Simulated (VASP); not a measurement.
# TaTi3 in VASP: a series of runs

TaTi3 is run at these levels: PBEsol; tasks: single point.

Program: VASP 6.6.1. These are calculated values, not measurements. Logs are shortened: lines on timing, memory, paths and dates and some standing lists are left out, and cuts for length are marked.

### Step 1. The cell of the first run

Symmetry: Fm-3m, No. 225, cubic system. The conventional cell has a = 6.533 Å, b = 6.533 Å, c = 6.533 Å, α = 90.00°, β = 90.00°, γ = 90.00°. Ti (site symmetry -43m) has 10 Ti at 2.83 to 3.27 Å and 4 Ta at 2.83 Å within 3.7 Å. Ti (site symmetry m-3m) has 8 Ti at 2.83 Å and 6 Ta at 3.27 Å within 3.7 Å. Ta (site symmetry m-3m) has 14 Ti at 2.83 to 3.27 Å within 3.7 Å.

### Step 2. Single point, PBEsol

INCAR

```
PREC = Accurate ; ENCUT = 520
EDIFF = 1E-6 ; ISMEAR = -1
SIGMA = 0.15 ; LREAL = F
LASPH = T ; NELM = 60
ALGO = Normal ; ISIF = 2
LWAVE = F ; LCHARG = T
GGA = PS ; LELF = T
LVHAR = T ; NBANDS = 32
```

KPOINTS

```
Automatic mesh
0
Gamma
  6 6 6
```

POSCAR

```
TaTi3
1.0
    0.0000000000      3.2665280000      3.2665280000
    3.2665280000      0.0000000000      3.2665280000
    3.2665280000      3.2665280000      0.0000000000
Ti Ta
3 1
Direct
    0.2500000000      0.2500000000      0.2500000000
    0.7500000000      0.7500000000      0.7500000000
    0.5000000000      0.5000000000      0.5000000000
    0.0000000000      0.0000000000      0.0000000000
```

Potentials or basis: VASP PAW PBE potentials, release 64 (Ti_sv, Ta_pv).

Run with:

```bash
$ cat potpaw_PBE.64/Ti_sv/POTCAR potpaw_PBE.64/Ta_pv/POTCAR > POTCAR
$ mpirun -np 1 vasp_std > vasp.out
```

OUTCAR:

```text
PREC = Accurate
   ENCUT = 520
   EDIFF = 1E-6
   ISMEAR = -1
   LREAL = F
   LASPH = T
   NELM = 60
   ISIF = 2
   GGA = PS

 ion  position               nearest neighbor table
   1  0.250  0.250  0.250-   4 2.83   4 2.83   4 2.83   3 2.83   4 2.83   3 2.83   3 2.83   3 2.83

   2  0.750  0.750  0.750-   3 2.83   3 2.83   3 2.83   3 2.83   4 2.83   4 2.83   4 2.83   4 2.83

   3  0.500  0.500  0.500-   1 2.83   1 2.83   1 2.83   1 2.83   2 2.83   2 2.83   2 2.83   2 2.83

   4  0.000  0.000  0.000-   2 2.83   2 2.83   2 2.83   1 2.83   2 2.83   1 2.83   1 2.83   1 2.83

  LATTYP: Found a face centered cubic cell.
 ALAT       =     6.5330560000

  Lattice vectors:

 A1 = (   0.0000000000,   3.2665280000,   3.2665280000)
 A2 = (   3.2665280000,   0.0000000000,   3.2665280000)
 A3 = (   3.2665280000,   3.2665280000,   0.0000000000)

Analysis of symmetry for initial positions (statically):
=====================================================================
 Subroutine PRICEL returns:
 Original cell was already a primitive cell.

 Routine SETGRP: Setting up the symmetry group for a
 face centered cubic supercell.

 Subroutine GETGRP returns: Found 48 space group operations
 (whereof 48 operations were pure point group operations)
 out of a pool of 48 trial point group operations.

The static configuration has the point symmetry O_h .

Analysis of symmetry for dynamics (positions and initial velocities):
=====================================================================
 Subroutine PRICEL returns:
 Original cell was already a primitive cell.

 Routine SETGRP: Setting up the symmetry group for a
 face centered cubic supercell.

 Subroutine GETGRP returns: Found 48 space group operations
 (whereof 48 operations were pure point group operations)
 out of a pool of 48 trial point group operations.

The dynamic configuration has the point symmetry O_h .

 Subroutine INISYM returns: Found 48 space group operations
 (whereof 48 operations are pure point group operations),
 and found     1 'primitive' translations

----------------------------------------------------------------------------------------

                                     Primitive cell

  volume of cell :      69.7090

  direct lattice vectors                    reciprocal lattice vectors
     0.000000000  3.266528000  3.266528000    -0.153067722  0.153067722  0.153067722
     3.266528000  0.000000000  3.266528000     0.153067722 -0.153067722  0.153067722
     3.266528000  3.266528000  0.000000000     0.153067722  0.153067722 -0.153067722

  length of vectors
     4.619568199  4.619568199  4.619568199     0.265121072  0.265121072  0.265121072

  position of ions in fractional coordinates (direct lattice)
     0.250000000  0.250000000  0.250000000
     0.750000000  0.750000000  0.750000000
     0.500000000  0.500000000  0.500000000
     0.000000000  0.000000000  0.000000000

  ion indices of the primitive-cell ions
   primitive index   ion index
                 1           1
                 2           2
                 3           3
                 4           4

----------------------------------------------------------------------------------------

 KPOINTS: Automatic mesh

Automatic generation of k-mesh.
 Grid dimensions read from file:
 generate k-points for:    6    6    6

 Generating k-lattice:

  Cartesian coordinates                     Fractional coordinates (reciprocal lattice)
    -0.025511287  0.025511287  0.025511287     0.166666667  0.000000000  0.000000000
     0.025511287 -0.025511287  0.025511287     0.000000000  0.166666667  0.000000000
     0.025511287  0.025511287 -0.025511287     0.000000000  0.000000000  0.166666667

  Length of vectors
     0.044186845  0.044186845  0.044186845

  Shift w.r.t. Gamma in fractional coordinates (k-lattice)
     0.000000000  0.000000000  0.000000000

 Subroutine IBZKPT returns following result:
 ===========================================

 Found     16 irreducible k-points:

 Following reciprocal coordinates:
            Coordinates               Weight
  0.000000  0.000000  0.000000      1.000000
  0.166667  0.000000  0.000000      8.000000
  0.333333  0.000000  0.000000      8.000000
  0.500000  0.000000  0.000000      4.000000
  0.166667  0.166667  0.000000      6.000000
  0.333333  0.166667  0.000000     24.000000
[... 8 lines left out ...]
 -0.333333  0.333333  0.166667     24.000000
 -0.333333  0.500000  0.166667     12.000000
   k-points           NKPTS =     16   k-points in BZ     NKDIM =     16   number of bands    NBANDS=     32
   number of dos      NEDOS =    301   number of ions     NIONS =      4
   total plane-waves  NPLWV =  46656
   dimension x,y,z NGX =    36 NGY =   36 NGZ =   36
   dimension x,y,z NGXF=    72 NGYF=   72 NGZF=   72
   ions per type =               3   1
   NGX,Y,Z   is equivalent  to a cutoff of  12.96, 12.96, 12.96 a.u.
   NGXF,Y,Z  is equivalent  to a cutoff of  25.91, 25.91, 25.91 a.u.
 SYSTEM =  unknown system
   PREC   = accura    normal or accurate (medium, high low for compatibility)
   ISTART =      0    job   : 0-new  1-cont  2-samecut
   ICHARG =      2    charge: 1-file 2-atom 10-const
   ISPIN  =      1    spin polarized calculation?
   LNONCOLLINEAR =      F non collinear calculations
   LSORBIT =      F    spin-orbit coupling
   LASPH  =      T    aspherical Exc in radial PAW
   ENCUT  =  520.0 eV  38.22 Ry    6.18 a.u.   8.59  8.59  8.59*2*pi/ulx,y,z
   NELM   =     60;   NELMIN=  2; NELMDL= -5     # of ELM steps
   EDIFF  = 0.1E-05   stopping-criterion for ELM
   LREAL  =      F    real-space projection
   EDIFFG = 0.1E-04   stopping-criterion for IOM
   NSW    =      0    number of steps for IOM
   IBRION =     -1    ionic relax: 0-MD 1-quasi-New 2-CG
   NFREE  =      0    steps in history (QN), initial steepest desc. (CG)
   ISIF   =      2    stress and relaxation
   ISYM   =      2    0-nonsym 1-usesym 2-fastsym
   POTIM  = 0.5000    time-step for ionic-motion
   TEBEG  =    0.0;   TEEND  =   0.0 temperature during run
   PSTRESS=    0.0 pullay stress
   NELECT =      47.0000    total number of electrons
   NUPDOWN=      -1.0000    fix difference up-down
   EMIN   =  10.00;   EMAX   =-10.00  energy-range for DOS
   EFERMI =   0.00;   METHOD = LEGACY
   ISMEAR =    -1;   SIGMA  =   0.15  broadening in eV -4-tet -1-fermi 0-gaus
   EFERMI_NEDOS =   21; number of points for ismear=-14 and -15
   IALGO  =     38    algorithm
   IMIX   =      4    mixing-type and parameters
     AMIX     =   0.40;   BMIX     =  1.00
     AMIX_MAG =   1.60;   BMIX_MAG =  1.00
  volume/ion in A,a.u.               =      17.43       117.60
  Fermi-wavevector in a.u.,A,eV,Ry     =   1.435526  2.712751 28.038001  2.060735
  Thomas-Fermi vector in A             =   2.554815
   LORBIT       =      0    0 simple, 1 ext, 2 COOP (PROOUT), +10 PAW based schemes
   GGA     = PS    functional components
   LHFCALC =     F    Hartree Fock is set to
   AEXX    =    0.0000 exact exchange contribution
   IVDW    =     0    specifies the selected vdW correction
   LEPSILON=     F    determine dielectric tensor
   LRPA    =     F    only Hartree local field effects (RPA)
 non-spin polarized calculation
  energy-cutoff  :      520.00
  volume of cell :       69.71
 maximum number of plane-waves:      1895
 NGX is ok and might be reduce to    36
   NGX = 17   NGY = 17   NGZ = 17

 number of electron      46.9999990 magnetization

 Free energy of the ion-electron system (eV)
  ---------------------------------------------------
  ext. energy  EPLUGINS =         0.00000000
  ---------------------------------------------------
  free energy    TOTEN  =       -37.47419598 eV

  energy without entropy =      -36.89467087  energy(sigma->0) =      -37.18443343

 E-fermi :   7.3444     XC(G=0): -11.9533

 val. band max:        7.3030972383   @ k =   0.5000   0.1667   0.0000
 cond. band min:       7.3552272848   @ k =   0.5000   0.3333   0.1667
 fundamental gap:      0.0521300465
 Fermi energy:         7.3443761758

 k-point     1 :       0.0000    0.0000    0.0000
  band No.  band energies     occupation
      1     -48.9787      2.00000
      2     -48.7019      2.00000
      3     -48.6967      2.00000
      4     -26.3394      2.00000
      5     -26.3394      2.00000
      6     -26.3394      2.00000
[... 24 lines left out ...]
     31      10.5724      0.00000
     32      11.5127      0.00000

 k-point     2 :       0.1667    0.0000    0.0000
  band No.  band energies     occupation
      1     -48.9742      2.00000
      2     -48.7046      2.00000
      3     -48.6987      2.00000
      4     -26.3444      2.00000
      5     -26.3444      2.00000
      6     -26.3422      2.00000
[... 24 lines left out ...]
     31      10.5304      0.00000
     32      10.5304      0.00000

 k-point     3 :       0.3333    0.0000    0.0000
  band No.  band energies     occupation
      1     -48.9650      2.00000
      2     -48.7097      2.00000
      3     -48.7034      2.00000
      4     -26.3542      2.00000
      5     -26.3542      2.00000
      6     -26.3428      2.00000
[... 24 lines left out ...]
     31      10.4095      0.00000
     32      10.4095      0.00000

 k-point     4 :       0.5000    0.0000    0.0000
  band No.  band energies     occupation
      1     -48.9601      2.00000
      2     -48.7122      2.00000
      3     -48.7059      2.00000
      4     -26.3590      2.00000
      5     -26.3590      2.00000
      6     -26.3386      2.00000
[... 374 lines left out ...]
     31      10.0415      0.00000
     32      10.1019      0.00000

 k-point    15 :      -0.3333    0.3333    0.1667
  band No.  band energies     occupation
      1     -48.9553      2.00000
      2     -48.7124      2.00000
      3     -48.7107      2.00000
      4     -26.3794      2.00000
      5     -26.3574      2.00000
      6     -26.3519      2.00000
[... 24 lines left out ...]
     31       9.7854      0.00000
     32      10.6626      0.00000

 k-point    16 :      -0.3333    0.5000    0.1667
  band No.  band energies     occupation
      1     -48.9537      2.00000
      2     -48.7151      2.00000
      3     -48.7097      2.00000
      4     -26.3897      2.00000
      5     -26.3789      2.00000
      6     -26.3337      2.00000
[... 24 lines left out ...]
     31       9.9168      0.00000
     32      10.5625      0.00000

------------------------ aborting loop because EDIFF is reached ----------------------------------------

  FORCE on cell =-STRESS in cart. coord.  units (eV):
  Direction    XX          YY          ZZ          XY          YZ          ZX
  --------------------------------------------------------------------------------------
  -------------------------------------------------------------------------------------
  Total       -2.0559548     -2.0559548     -2.0559548     -0.0000000     -0.0000000      0.0000000
  in kB      -47.2536100    -47.2536100    -47.2536100     -0.0000000     -0.0000000      0.0000000
  external PRESSURE =     -47.2536100 kB  Pullay stress =       0.0000000 kB

 VOLUME and BASIS-vectors are now :
 -----------------------------------------------------------------------------
  energy-cutoff  :      520.00
  volume of cell :       69.71
      direct lattice vectors                 reciprocal lattice vectors
     0.000000000  3.266528000  3.266528000    -0.153067722  0.153067722  0.153067722
     3.266528000  0.000000000  3.266528000     0.153067722 -0.153067722  0.153067722
     3.266528000  3.266528000  0.000000000     0.153067722  0.153067722 -0.153067722

 POSITION                                       TOTAL-FORCE (eV/Angst)
 -----------------------------------------------------------------------------------
      1.63326      1.63326      1.63326         0.000000      0.000000      0.000000
      4.89979      4.89979      4.89979        -0.000000     -0.000000     -0.000000
      3.26653      3.26653      3.26653        -0.000000      0.000000     -0.000000
      0.00000      0.00000      0.00000        -0.000000      0.000000     -0.000000
 -----------------------------------------------------------------------------------
    total drift:                                0.000000      0.000000      0.000000

  FREE ENERGIE OF THE ION-ELECTRON SYSTEM (eV)
  ---------------------------------------------------
  free  energy   TOTEN  =       -37.4741959776 eV

  energy  without entropy=      -36.8946708742  energy(sigma->0) =      -37.18443343
```

Run time: 62 s. Hardware: 1 thread of AMD EPYC 7R43 (Zen 3), shared host; peak memory 0.18 GiB.

What came out:

| Quantity | Value |
| --- | --- |
| Free energy | -37.4742 eV |
| Pressure | -4.7 GPa |

Caveat: the PAW data sets were made with another functional, which shifts forces and pressure a little; spin-orbit coupling is left out, which moves the levels of the heavy elements.

### Step 3. Single point, PBEsol

INCAR

```
PREC = Accurate
ENCUT = 520
EDIFF = 1E-6
ISMEAR = -1
SIGMA = 0.15
LREAL = False
LASPH = True
NELM = 100
ALGO = Normal
ISIF = 2
LWAVE = False
LCHARG = False
GGA = PS
NBANDS = 32
```

KPOINTS is that of step 2.

Changes to POSCAR since step 2:

```diff
@@ -10,3 +10,3 @@
     0.7500000000      0.7500000000      0.7500000000
-    0.5000000000      0.5000000000      0.5000000000
+    0.4846932278      0.5153067722      0.4846932278
     0.0000000000      0.0000000000      0.0000000000
```

Potentials or basis: VASP PAW PBE potentials, release 64 (Ti_sv, Ta_pv).

Run with:

```bash
$ cat potpaw_PBE.64/Ti_sv/POTCAR potpaw_PBE.64/Ta_pv/POTCAR > POTCAR
$ mpirun -np 1 vasp_std > vasp.out
```

Run time: 99 s. Hardware: 1 thread of AMD EPYC 7R43 (Zen 3), shared host; peak memory 0.2 GiB.

The run converged. Its results:

- Free energy: -37.4646 eV
- Pressure: -4.6 GPa
- Largest force: 0.238 eV/Å

Forces on the atoms (eV/Å):
```
Ti   0.000 -0.217  0.000
Ti   0.000 -0.217  0.000
Ti   0.000  0.196  0.000
Ta   0.000  0.238  0.000
```

Stress tensor (GPa, compression positive):
```
-4.51  0.00  0.00
 0.00 -4.71  0.00
 0.00  0.00 -4.51
```

Levels at points of the mesh, in eV from the Fermi level:
```tsv
k point	band 20	band 21	band 22	band 23	band 24	band 25	band 26	band 27
(0.00, 0.00, 0.00)	-1.09	-1.08	-0.50	-0.50	-0.49	0.92	0.95	0.95
(0.50, 0.00, 0.00)	-0.91	-0.85	-0.72	-0.54	-0.54	-0.27	-0.13	-0.09
(0.50, 0.50, 0.00)	-0.72	-0.69	-0.40	0.00	1.18	1.18	1.21	1.28
(0.50, 0.00, 0.50)	-0.67	-0.67	-0.44	0.06	1.18	1.18	1.21	1.21
```

Caveat: the PAW data sets were made with another functional, which shifts forces and pressure a little; spin-orbit coupling is left out, which moves the levels of the heavy elements.

### Step 4. Single point, PBEsol

INCAR

```
ALGO = Normal
EDIFF = 1E-6
ENCUT = 520
GGA = PS
ISIF = 2
ISMEAR = -1
LASPH = T
LCHARG = F
LREAL = F
LWAVE = F
NBANDS = 32
NELM = 100
PREC = Accurate
SIGMA = 0.15
```

KPOINTS

```
k-points
0
Gamma
  6 6 6
```

Changes to POSCAR since step 3:

```diff
@@ -10,3 +10,3 @@
     0.7500000000      0.7500000000      0.7500000000
-    0.4846932278      0.5153067722      0.4846932278
+    0.5153067722      0.4846932278      0.5153067722
     0.0000000000      0.0000000000      0.0000000000
```

Run with:

```bash
$ cat potpaw_PBE.64/Ti_sv/POTCAR potpaw_PBE.64/Ta_pv/POTCAR > POTCAR
$ mpirun -np 1 vasp_std > vasp.out
```

Wall time 1.7 min (1 thread of AMD EPYC 7R43 (Zen 3), shared host); peak memory 0.2 GiB.

It converged, with:

```
Free energy   : -37.4646 eV
Pressure      : -4.6 GPa
Largest force : 0.238 eV/Å
```

Forces in eV/Å, atoms in the order of the input:
```
Ti   0.000  0.217  0.000
Ti   0.000  0.217  0.000
Ti   0.000 -0.196  0.000
Ta   0.000 -0.238  0.000
```

Stress tensor (GPa, compression positive):
```
-4.51  0.00  0.00
 0.00 -4.71  0.00
 0.00  0.00 -4.51
```

Levels at points of the mesh, in eV from the Fermi level:
```tsv
k point	band 19	band 20	band 21	band 22	band 23	band 24	band 25	band 26	band 27	band 28
(0.00, 0.00, 0.00)	-1.09	-1.09	-1.08	-0.50	-0.50	-0.49	0.92	0.95	0.95	2.75
(0.50, 0.00, 0.00)	-1.36	-0.91	-0.85	-0.72	-0.54	-0.54	-0.27	-0.13	-0.09	2.69
(0.50, 0.50, 0.00)	-2.54	-0.72	-0.69	-0.40	0.00	1.18	1.18	1.21	1.28	1.35
(0.50, 0.00, 0.50)	-2.54	-0.67	-0.67	-0.44	0.06	1.18	1.18	1.21	1.21	1.41
```

Caveat: the PAW data sets were made with another functional, which shifts forces and pressure a little; spin-orbit coupling is left out, which moves the levels of the heavy elements.
